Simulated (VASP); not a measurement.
Here is a VASP 6.6.1 calculation.

POSCAR

```
BPO4
1.0
   -2.1660000000      2.1660000000      3.3200000000
    2.1660000000     -2.1660000000      3.3200000000
    2.1660000000      2.1660000000     -3.3200000000
P O B
1 4 1
Direct
    0.0000000000      0.0000000000      0.0000000000
    0.0070000000      0.6090000000      0.8780000000
    0.8710000000      0.9930000000      0.6020000000
    0.7310000000      0.1290000000      0.1220000000
    0.3910000000      0.2690000000      0.3980000000
    0.7500000000      0.2500000000      0.5000000000
```

Contents of INCAR.step1:

```
  ALGO = Normal
  EDIFF = 1E-6
  ENCUT = 600
  GGA = PE
  ISIF = 2
  ISMEAR = -1
  LASPH = True
  LCHARG = True
  LREAL = False
  LWAVE = False
  NBANDS = 25
  NELM = 100
  PREC = Accurate
  SIGMA = 0.05
```

Contents of KPOINTS.step1:

```
k-points
0
Gamma
  9 9 9
```

The input INCAR.step2:

```
  ALGO = Normal
  EDIFF = 1E-6
  ENCUT = 600
  GGA = PE
  ICHARG = 11
  ISIF = 2
  ISMEAR = 0
  LASPH = True
  LCHARG = False
  LREAL = False
  LWAVE = False
  NBANDS = 25
  NELM = 100
  PREC = Accurate
  SIGMA = 0.05
```

The input KPOINTS.step2:

```
path GXYSGZS1NPY1Z,XP
20
line-mode
reciprocal
 0.0000000000  0.0000000000  0.0000000000  G
 0.0000000000  0.0000000000  0.5000000000  X

 0.0000000000  0.0000000000  0.5000000000  X
-0.2128191682  0.2128191682  0.5000000000  Y

-0.2128191682  0.2128191682  0.5000000000  Y
-0.3564095841  0.3564095841  0.3564095841  S

-0.3564095841  0.3564095841  0.3564095841  S
 0.0000000000  0.0000000000  0.0000000000  G

 0.0000000000  0.0000000000  0.0000000000  G
 0.5000000000  0.5000000000 -0.5000000000  Z

 0.5000000000  0.5000000000 -0.5000000000  Z
 0.3564095841  0.6435904159 -0.3564095841  S1

 0.3564095841  0.6435904159 -0.3564095841  S1
 0.0000000000  0.5000000000  0.0000000000  N

 0.0000000000  0.5000000000  0.0000000000  N
 0.2500000000  0.2500000000  0.2500000000  P

 0.2500000000  0.2500000000  0.2500000000  P
 0.5000000000  0.5000000000 -0.2128191682  Y1

 0.5000000000  0.5000000000 -0.2128191682  Y1
 0.5000000000  0.5000000000 -0.5000000000  Z

 0.0000000000  0.0000000000  0.5000000000  X
 0.2500000000  0.2500000000  0.2500000000  P
```

Potentials or basis: VASP PAW PBE potentials, release 64 (P_GW, O_GW, B_GW).

Launch:

```console
$ cat potpaw_PBE.64/P_GW/POTCAR potpaw_PBE.64/O_GW/POTCAR potpaw_PBE.64/B_GW/POTCAR > POTCAR
$ cp INCAR.step1 INCAR
$ cp KPOINTS.step1 KPOINTS
$ mpirun -np 1 vasp_std > vasp.out
$ cp INCAR.step2 INCAR
$ cp KPOINTS.step2 KPOINTS
$ mpirun -np 1 vasp_std > vasp.out
```

(1) Estimate the band gap along the path.

(2) What does it give for the band gap on the k mesh?

## Answers

(1) 7.50 eV, indirect (least direct gap 7.71 eV).

(2) 7.51 eV, indirect (least direct gap 7.71 eV).

Caveat: the log is that of the step along the path at fixed density, whose energy, stress, charges and moments have no meaning.

Timing: the PBE band structure behind this (6 atoms in its input) took 4.9 min (wall time) on one MPI rank of AMD EPYC 9R14 (Zen 4). The host was shared with other jobs, which can slow a run.
